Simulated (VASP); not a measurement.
## ZrB: single point with PBE

Crystal: ZrB.

```xyz
2
Lattice="0.9091 2.8572 2.8572 2.8572 0.9091 2.8572 2.8572 2.8572 0.9091" Properties=species:S:1:pos:R:3 pbc="T T T"
Zr    0.0000    0.0000    0.0000
B     3.3117    3.3117    3.3117
```

```json
{
 "Program": "VASP 6.6.1",
 "Task": "single point",
 "Functional": "PBE",
 "Potentials or basis": "VASP PAW PBE potentials, release 64 (Zr_sv, B)",
 "Cutoff": "520 eV",
 "k mesh": "20 × 20 × 20",
 "Occupations": "gaussian, width 0.15 eV",
 "Spin": "no spin polarisation"
}
```

```
Pressure               : 32.9 GPa
Band gap on the k mesh : none (metal or under the smearing width)
```

Stress tensor (GPa, compression positive):
```
 32.92 -15.03 -15.03
-15.03  32.92 -15.03
-15.03 -15.03  32.92
```

Levels at points of the mesh, in eV from the Fermi level:
```
           k point  band 3  band 4  band 5  band 6  band 7  band 8  band 9  band 10  band 11  band 12
(0.00, 0.00, 0.00)  -24.82  -24.82   -9.84   -2.46   -0.14    1.68    1.68     5.43     5.43     6.10
(0.50, 0.00, 0.00)  -25.79  -25.42   -5.20   -4.24   -3.86   -0.89    1.09     7.69     8.70     8.94
(0.50, 0.50, 0.00)  -25.85  -25.44   -6.64   -2.93   -2.57    1.15    2.36     4.01     4.17     7.57
(0.50, 0.50, 0.50)  -24.82  -24.82   -7.65   -4.88   -0.03    1.17    1.17     4.85     4.85     9.03
```

Wall time 6.3 min on 1 thread of Intel(R) Xeon(R) Platinum 8488C (Sapphire Rapids), with other jobs on the host, peak memory 0.42 GiB.

Caveat: the pressure on the cell as given is tens of GPa.
